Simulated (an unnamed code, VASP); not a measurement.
**BaS in two plane-wave programs**

Aim: how closely do two programs agree when they are given the same cell, functional and k mesh?

Main program and level: unnamed code; plane waves, with VASP 6.6.1 beside it; single point at PBEsol.

### 1. Set-up

Symmetry: Fm-3m, No. 225, cubic system. The conventional cell has a = 6.388 Å, b = 6.388 Å, c = 6.388 Å, α = 90.00°, β = 90.00°, γ = 90.00°. Nearest to Ba lie 6 S at 3.19 Å. Nearest to S lie 6 Ba at 3.19 Å. Farther neighbours and most contacts between anions are not listed.

### 2. The unnamed code: single point, PBEsol

The unnamed code runs on its default PAW (the set named soft_2) files.

With cell and atoms fixed, the geometry can't cause a difference; cores, projectors, grids and the points listed under the comparison can.

The input, input.yaml:

```yaml
crystal:
  lattice:
    - [0.0, 3.19375, 3.19375]
    - [3.19375, 0.0, 3.19375]
    - [3.19375, 3.19375, 0.0]
  atoms:
    - { symbol: Ba, position: [0.0, 0.0, 0.0] }
    - { symbol: S, position: [0.5, 0.5, 0.5] }
hamiltonian:
  xc: pbesol
  pseudopotentials: { kind: paw }
kpoints:
  mp_grid: { grid: [6, 6, 6] }
scf:
  occupations: { method: gaussian, width: 0.05 }
  n_extra_bands: 4
output:
  forces: true
  stress: true
  eigenvalues: true
```

Command:

```sh
$ dft run input.yaml --threads 2 --pin off --max-ram 4608MiB --backend cpu --events-out ev --progress --plain --runs-dir out
```

Numbers of over 12 decimals in the logs are rounded to 6 here.

Output:

```text
scf.n_extra_bands = 4 over 8 filled bands (N_el = 16.0): the run solves 12 bands
Engine: dft, aarch64-unknown-linux-gnu
Pseudopotentials: kind: paw
Pseudopotential: Ba, paw, valence charge 10, recommended cutoff 420 eV (normal), Ba.paw
Pseudopotential: S, paw, valence charge 6, recommended cutoff 420 eV (normal), S.paw
Functional definition: PBEsol
  exchange = pbesol_x
  correlation = pbesol_c
Crystal: 2 atoms, lattice volume = 65.153 Å³
Basis set: ecut = 420 eV, 1243 PW (Γ), exchange–correlation on 64×64×64 points (8 copies of the dense FFT grid, shifted against one another)
Bands: 12, of which v1, the nominal top of the filled ones, is band 8 counted from 1 (7 counted from 0)
Symmetry: 48 space group operations
Space group: Fm-3m (ITA 225), of the structure as read, at distance tolerance 4.0e-5 Å
k-points: 16 of 216
Non-local potential: Ba, projectors of the file, l = 0: 3, l = 1: 2, l = 2: 2, l = 3: 2
Non-local potential: S, projectors of the file, l = 0: 2, l = 1: 2, l = 2: 2
PAW form: soft (Blöchl's): semilocal exchange-correlation on the pseudo side does not see the compensation charge
PAW frozen core: Ba, regenerated for the run's functional, and the local potential with it (the file was generated under x = pbe(κ = 0.804, μ = 0.219515), c = pbe(β = 0.066725))
PAW frozen core: S, regenerated for the run's functional, and the local potential with it (the file was generated under x = pbe(κ = 0.804, μ = 0.219515), c = pbe(β = 0.066725))
PAW one-centre angular grid: Ba, 194 points (default); XC on 64 Gauss nodes
PAW one-centre angular grid: S, 110 points (default); XC on 64 Gauss nodes
Initial density: superposition of atomic densities (neutral atoms: chi_scale 0, normalization atom), corrected by the library's trained network
Initial wavefunctions: pseudopotential atomic-orbital guess
Functional: x = pbesol(κ = 0.804, μ = 0.123457), c = pbesol(β = 0.046)
SCF iter   1: F=—  HF=-6751.800186 eV  |F-HF|=—  |Δ(HF+E_count)|=         —  Δρ=4.41e-3  dr2=2.80e-2  ethr=1.77e-3  ⟨swp⟩=9.1  Hψ=1563  notcnv=0
preconditioner: auto → none  [insulator: Δε(μ)=1.950 eV  Ē_g=11.811 eV  σ=0.050 eV  W_gap=1.00  n_scr=14 (ndim 8)  ℏωp=17.2 eV  f_vac=0.000  D(μ)=0.00/eV (n_scr^D=0)  ε∞_Penn≈3.1]
SCF iter   2: F=—  HF=-6751.792530 eV  |F-HF|=—  |Δ(HF+E_count)|=   7.66e-3  Δρ=1.75e-3  dr2=2.81e-3  ethr=1.75e-4  ⟨swp⟩=2.9  Hψ=493  notcnv=0
SCF iter   3: F=—  HF=-6751.791690 eV  |F-HF|=—  |Δ(HF+E_count)|=   8.40e-4  Δρ=5.58e-4  dr2=1.77e-4  ethr=1.76e-5  ⟨swp⟩=2.0  Hψ=248  notcnv=0
SCF iter   4: F=—  HF=-6751.791703 eV  |F-HF|=—  |Δ(HF+E_count)|=   1.25e-5  Δρ=7.55e-5  dr2=3.23e-6  ethr=1.10e-6  ⟨swp⟩=2.2  Hψ=300  notcnv=0
SCF iter   5: F=—  HF=-6751.791695 eV  |F-HF|=—  |Δ(HF+E_count)|=   7.26e-6  Δρ=3.16e-5  dr2=1.23e-6  ethr=2.02e-8  ⟨swp⟩=2.4  Hψ=310  notcnv=0
SCF iter   6: F=—  HF=-6751.791695 eV  |F-HF|=—  |Δ(HF+E_count)|=   3.50e-7  Δρ=9.76e-6  dr2=1.20e-7  ethr=7.71e-9  ⟨swp⟩=2.2  Hψ=238  notcnv=0
SCF iter   7: F=-6751.791695 eV  HF=-6751.791695 eV  |F-HF|=1.90e-9  |Δ(HF+E_count)|=   3.39e-8  Δρ=1.42e-6  dr2=2.70e-9  ethr=6.25e-10  ⟨swp⟩=4.8  Hψ=824  notcnv=0
SCF 1 converged in 7 iterations: F = -6751.791695 eV  dr2 = 2.70e-9
  greatest PAW one-centre occupation: 0.955 electrons in one spin orbital (limit 2), on the Ba atom at site 0 (counted from 0), in its partial waves of l = 0
SCF converged after 7 iterations
Free energy (F): -6751.791695 eV
Harris-Foulkes:  -6751.791695 eV  (|F-HF|=1.90e-9)
Internal energy: -6751.791695 eV  (E = F + TS)
E sigma→0 (E₀):  -6751.791695 eV
Fermi energy:    6.716470 eV
--- Per-component energies (eV) ---
  E_band       = -52.539937
  E_kinetic    = 275.769454
  E_local      = -402.481452  (includes V_loc(G=0)·N_el)
  E_nonlocal   = 86.659765
  E_hartree    = 126.770790
  E_xc         = -263.882701
  E_vxc        = -224.119256  (∫ρ·V_xc dr)
  E_paw        = -5724.603369  (= ΣΔE_a)
  E_vpaw       = -41.910796  (= ΣTr[D̂ρ^β])
  E_aug_tail   = -0.000000  (compensation charges beyond the density's cutoff)
  E_ewald      = -850.237565
  E_core_change = 0.213382  (= ΣΔE_core)
  E_smearing   = -0.000000  (= −TS)
  E_closure    = 0.000000  (closes the sum)
  Σ components = -6751.791695   (vs F -6751.791695, Δ=0.00e0)
--- Forces (eV/Å), atoms counted from 1 ---
  atom   1  Ba    -0.00000000    -0.00000000     0.00000000
  atom   2  S      0.00000000    -0.00000000    -0.00000000
  max |Σ_I F_I| component: 4.70e-30 eV/Å
--- Stress (GPa, compression-positive) ---
       -1.149345      -0.000000       0.000000
        0.000000      -1.149345      -0.000000
       -0.000000       0.000000      -1.149345
  P = ⅓ Tr σ = -1.1493 GPa (-11.493 kbar)
--- Band table (eV; the first three rows and the last of 16) ---
  k-point 0: bands = [... 4 lower, -4.6056, 5.6760, 5.6760, 5.6760, 9.1745, 9.5579, 9.5579, 9.5579]
  k-point 1: bands = [... 4 lower, -4.0993, 5.0293, 5.3540, 5.3540, 9.5338, 9.9483, 9.9483, 10.1667]
  k-point 2: bands = [... 4 lower, -3.5409, 4.1276, 4.8527, 4.8527, 10.0235, 11.0048, 11.0048, 11.6429]
  k-point 15: bands = [... 4 lower, -4.0628, 4.8132, 5.2019, 5.3331, 8.8201, 11.0930, 11.8795, 12.6458]
```

It took 0.79 s on 2 threads of Arm Neoverse V2, shared host; peak memory 0.3 GiB.

The run ends at a pressure of -1.15 GPa.

### 3. VASP: single point, PBEsol

The same cell, functional, mesh and smearing now go to VASP, with its own data sets and cutoff.

Lines of VASP's logs that name or quote its potential files are left out.

The input, INCAR:

```
SYSTEM = BaS
PREC = Accurate
ENCUT = 400
EDIFF = 1E-05
NELM = 100
ISMEAR = 0
SIGMA = 0.05
LREAL = .FALSE.
ALGO = Normal
GGA = PS
NBANDS = 14
LORBIT = 11
LWAVE = .FALSE.
LCHARG = .FALSE.
KPAR = 2
```

The input, POSCAR:

```
BaS
1.0
    0.0000000000      3.1937500000      3.1937500000
    3.1937500000      0.0000000000      3.1937500000
    3.1937500000      3.1937500000      0.0000000000
Ba S
1 1
Direct
    0.0000000000      0.0000000000      0.0000000000
    0.5000000000      0.5000000000      0.5000000000
```

The input, KPOINTS:

```
Automatic mesh
0
Gamma
6 6 6
0 0 0
```

The projector-augmented-wave data sets are Ba_sv and S (PBE family, release 64).

Command:

```sh
$ mpirun -np 2 vasp_std
```

Output:

```text
[banner, memory and clock lines left out]
running    2 mpi-ranks, on    1 nodes
 distrk:  each k-point on    1 cores,    2 groups
 distr:  one band on    1 cores,    1 groups

 POSCAR found type information on POSCAR BaS
 POSCAR found :  2 types and       2 ions
|                                                                             |
|               ----> ADVICE to this user running VASP <----                  |
|                                                                             |
|     You enforced a specific xc type in the INCAR file but a different       |
|     [... a line on the potential file left out ...]
|     I HOPE YOU KNOW WHAT YOU ARE DOING!                                     |
|                                                                             |

 LDA part: xc-table for (Slater+PW92), standard interpolation
 POSCAR, INCAR and KPOINTS ok, starting setup
 FFT: planning ... GRIDC
 FFT: planning ... GRID_SOFT
 FFT: planning ... GRID
 WAVECAR not read
 entering main loop
       N       E                     dE             d eps       ncg     rms          rms(c)
DAV:   1     0.707905749377E+02    0.70791E+02   -0.59292E+03   448   0.807E+02
DAV:   2    -0.691473938433E+01   -0.77705E+02   -0.70270E+02   634   0.160E+02
DAV:   3    -0.110624463359E+02   -0.41477E+01   -0.41080E+01   582   0.388E+01
DAV:   4    -0.111493418889E+02   -0.86896E-01   -0.86876E-01   552   0.603E+00
DAV:   5    -0.111511029361E+02   -0.17610E-02   -0.17607E-02   608   0.721E-01    0.459E+00
DAV:   6    -0.107196971789E+02    0.43141E+00   -0.69839E-01   526   0.488E+00    0.317E+00
DAV:   7    -0.107125466381E+02    0.71505E-02   -0.16235E-01   584   0.218E+00    0.174E+00
DAV:   8    -0.107176769283E+02   -0.51303E-02   -0.20438E-02   502   0.913E-01    0.193E-01
DAV:   9    -0.107172493048E+02    0.42762E-03   -0.33617E-03   568   0.368E-01    0.127E-01
DAV:  10    -0.107176890084E+02   -0.43970E-03   -0.53114E-04   490   0.154E-01    0.287E-02
DAV:  11    -0.107177097366E+02   -0.20728E-04   -0.51836E-05   610   0.433E-02    0.154E-02
DAV:  12    -0.107177107962E+02   -0.10596E-05   -0.33921E-06   338   0.135E-02
   1 F= -.10717711E+02 E0= -.10717711E+02  d E =-.696911E-18
```

OUTCAR, selected parts (step 3):

```text
ion  position               nearest neighbor table
   1  0.000  0.000  0.000-   2 3.19   2 3.19   2 3.19   2 3.19   2 3.19   2 3.19
   2  0.500  0.500  0.500-   1 3.19   1 3.19   1 3.19   1 3.19   1 3.19   1 3.19

  LATTYP: Found a face centered cubic cell.
 ALAT       =     6.3875000000

 Subroutine GETGRP returns: Found 48 space group operations
 (whereof 48 operations were pure point group operations)

The static configuration has the point symmetry O_h .

 Found     16 irreducible k-points:

   k-points           NKPTS =     16   k-points in BZ     NKDIM =     16   number of bands    NBANDS=     14

   dimension x,y,z NGX =    30 NGY =   30 NGZ =   30
   dimension x,y,z NGXF=    60 NGYF=   60 NGZF=   60

   ENCUT  =  400.0 eV  29.40 Ry    5.42 a.u.   7.37  7.37  7.37*2*pi/ulx,y,z

   NELECT =      16.0000    total number of electrons

 k-points in reciprocal lattice and weights: Automatic mesh
   0.00000000  0.00000000  0.00000000       0.005
   0.16666667  0.00000000  0.00000000       0.037
   0.33333333  0.00000000  0.00000000       0.037
   0.50000000  0.00000000  0.00000000       0.019
   0.16666667  0.16666667  0.00000000       0.028
   0.33333333  0.16666667  0.00000000       0.111
   0.50000000  0.16666667  0.00000000       0.111
  -0.33333333  0.16666667  0.00000000       0.111
  -0.16666667  0.16666667  0.00000000       0.056
[...]
-0.33333333  0.33333333  0.16666667       0.111
  -0.33333333  0.50000000  0.16666667       0.056

 average (electrostatic) potential at core
       1 -36.6368       2 -87.8271

 E-fermi :   1.6340

 k-point     1 :       0.0000    0.0000    0.0000
  band No.  band energies     occupation
    ...
      4      -9.7353      2.00000
      5      -9.0104      2.00000
      6       1.3426      2.00000
      7       1.3426      2.00000
      8       1.3426      2.00000
      9       4.7503      0.00000
     10       5.1261      0.00000
     11       5.1261      0.00000
     12       5.1261      0.00000
     13       6.0801      0.00000
    ...

 k-point     2 :       0.1667    0.0000    0.0000
  band No.  band energies     occupation
    ...
      4      -9.7453      2.00000
      5      -8.5159      2.00000
      6       0.6620      2.00000
      7       0.9911      2.00000
      8       0.9911      2.00000
      9       5.1444      0.00000
     10       5.5393      0.00000
     11       5.5393      0.00000
     12       5.7604      0.00000
     13       6.8674      0.00000
    ...

 k-point     3 :       0.3333    0.0000    0.0000
  band No.  band energies     occupation
    ...
      4      -9.7652      2.00000
      5      -7.9562      2.00000
      6      -0.2757      2.00000
      7       0.4547      2.00000
      8       0.4547      2.00000
      9       5.6945      0.00000
     10       6.6394      0.00000
     11       6.6394      0.00000
     12       7.2273      0.00000
     13       8.6334      0.00000
    ...

  Total       -0.2139792     -0.2139792     -0.2139792     -0.0000000     -0.0000000      0.0000000
  in kB       -5.2619823     -5.2619823     -5.2619823     -0.0000000     -0.0000000      0.0000000
  external PRESSURE =      -5.2619823 kB  Pullay stress =       0.0000000 kB

  energy-cutoff  :      400.00
  volume of cell :       65.15
      direct lattice vectors                 reciprocal lattice vectors
     0.000000000  3.193750000  3.193750000    -0.156555773  0.156555773  0.156555773
     3.193750000  0.000000000  3.193750000     0.156555773 -0.156555773  0.156555773
     3.193750000  3.193750000  0.000000000     0.156555773  0.156555773 -0.156555773

 POSITION                                       TOTAL-FORCE (eV/Angst)
 -----------------------------------------------------------------------------------
      0.00000      0.00000      0.00000         0.000000     -0.000000     -0.000000
      3.19375      3.19375      3.19375        -0.000000      0.000000      0.000000
 -----------------------------------------------------------------------------------
    total drift:                               -0.000000      0.000000      0.000000

  FREE ENERGIE OF THE ION-ELECTRON SYSTEM (eV)
  ---------------------------------------------------
  free  energy   TOTEN  =       -10.7177107962 eV

  energy  without entropy=      -10.7177107962  energy(sigma->0) =      -10.71771080

 total charge
# of ion       s       p       d       tot
------------------------------------------
    1        2.007   5.605   0.282   7.894
    2        1.317   2.400   0.000   3.717
--------------------------------------------------
tot          3.324   8.005   0.282  11.611

[... 3 further parts left out ...]
```

Harder data sets than Ba_sv exist (the GW ones), and pressures, volumes and forces can shift noticeably with them.

### 4. Comparison

Known differences besides the PAW data sets themselves: the cutoff is 420 eV in the unnamed code and 400 eV in VASP; the unnamed code makes its cores anew for this functional, VASP keeps those of its PBE data sets; VASP leaves aspherical gradient terms in its spheres out (LASPH is not set), the unnamed code keeps them. Total energies have different zeros and are not compared.

Both answers:

| quantity | unnamed code | VASP | difference |
| --- | --- | --- | --- |
| pressure (GPa) | -1.15 | -0.53 | -0.62 |
| gap on the k mesh (eV) | 2.081 | 1.982 | +0.099 |

### 5. What moves the difference

The difference is large enough to ask for its cause, so further runs change the set-up of one program at a time, as the table lists.

| run | difference in gap on the k mesh (eV) |
| --- | --- |
| as above | 0.099 |
| cores kept as stored, as VASP does, whose cores stay as stored | 0.097 |
| unnamed code's larger PAW set (cutoff 580 eV) | 0.10 |
| norm-conserving potentials (cutoff 770 eV) | 0.10 |

Wall times of the further runs, in the table's order: the unnamed code 0.73 s, the unnamed code 1.5 s and the unnamed code 1.3 s, on 2 threads of Arm Neoverse V2, shared host.

### 6. Outcome

| Property | Result |
| --- | --- |
| difference in gap on the k mesh (single point, PBEsol) | 0.099 eV |
| difference in pressure (single point, PBEsol) | -0.62 GPa |

**Reading.** The difference in gap on the k mesh is 0.099 eV (single point, PBEsol), beyond the 0.08 eV picked in this series as the mark of a large difference. For single point, PBEsol: no further run halves the difference in gap on the k mesh; only the unnamed code's side was varied, and the unnamed code's runs with other potentials lie closer to each other than to VASP, which for this quantity points to VASP's side; this was not tested here. Differences of this kind measure data sets and numerical settings, not the functional's error against experiment.

[Lines on the potential files, build, host, timing and source positions are cut from VASP's logs without a mark.]

[Logs are printed without paths, hosts, clocks, repeated set-up lines and the standing remarks that a program may print on its own settings, such as how far it seeks lower states.]

[Hosts, paths, dates, database ids (printed as entryN), source tags and the programs' standing remarks are cut or masked in the printed files.]
